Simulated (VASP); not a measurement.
Write the native input for VASP 6.6.1 that does the following.

| Item | Value |
| --- | --- |
| Task | single point |
| Functional | PBE |
| Potentials or basis | VASP PAW PBE potentials, release 64 (Ba_sv, N, H) |
| Cutoff | 520 eV |
| k mesh | 8 × 8 × 8 |
| Occupations | fermi-dirac, width 0.05 eV |
| Spin | no spin polarisation |
| Further INCAR settings | ALGO = Normal; EDIFF = 1e-07; NBANDS = 21 |

The structure of Ba2HN lies in POSCAR:

```
Ba2HN
1.0
    2.0130000000      1.1622060919      6.8310000000
   -2.0130000000      1.1622060919      6.8310000000
    0.0000000000     -2.3244121838      6.8310000000
Ba N H
2 1 1
Direct
    0.7549400000      0.7651210000      0.7639620000
    0.2357490000      0.2481500000      0.2380700000
    0.4986060000      0.4946300000      0.5036990000
    0.0067700000      0.0066650000     -0.0068100000
```

The cell isn't the ideal one: atoms moved at random, drawn with an rms of 0.05 Å.

These files were run (other wordings do the same):

INCAR

```
SYSTEM = Ba2HN
PREC = Accurate
ENCUT = 520
EDIFF = 1E-7
ISMEAR = -1
SIGMA = 0.05
LREAL = .FALSE.
LASPH = .TRUE.
NELM = 80
ALGO = Normal
ISIF = 2
LWAVE = .FALSE.
LCHARG = .FALSE.
GGA = PE
NBANDS = 21
```

KPOINTS

```
Automatic mesh
0
G
  8 8 8
  0 0 0
```

Potentials or basis: VASP PAW PBE potentials, release 64 (Ba_sv, N, H).

Command:

```console
$ cat potpaw_PBE.64/Ba_sv/POTCAR potpaw_PBE.64/N/POTCAR potpaw_PBE.64/H/POTCAR > POTCAR
$ mpirun -np 1 vasp_std > vasp.out
```

Results of the run:

| Item | Value |
| --- | --- |
| Pressure | 1.5 GPa |
| Largest force | 0.304 eV/Å |
| Band gap on the k mesh | 1.02 eV, indirect (least direct gap 1.34 eV) |

Caveat: spin-orbit coupling is left out, which moves the levels of the heavy elements.

Wall time 12 min on 1 thread of Intel(R) Xeon(R) 6975P-C (Granite Rapids), with other jobs on the host, peak memory 0.75 GiB.
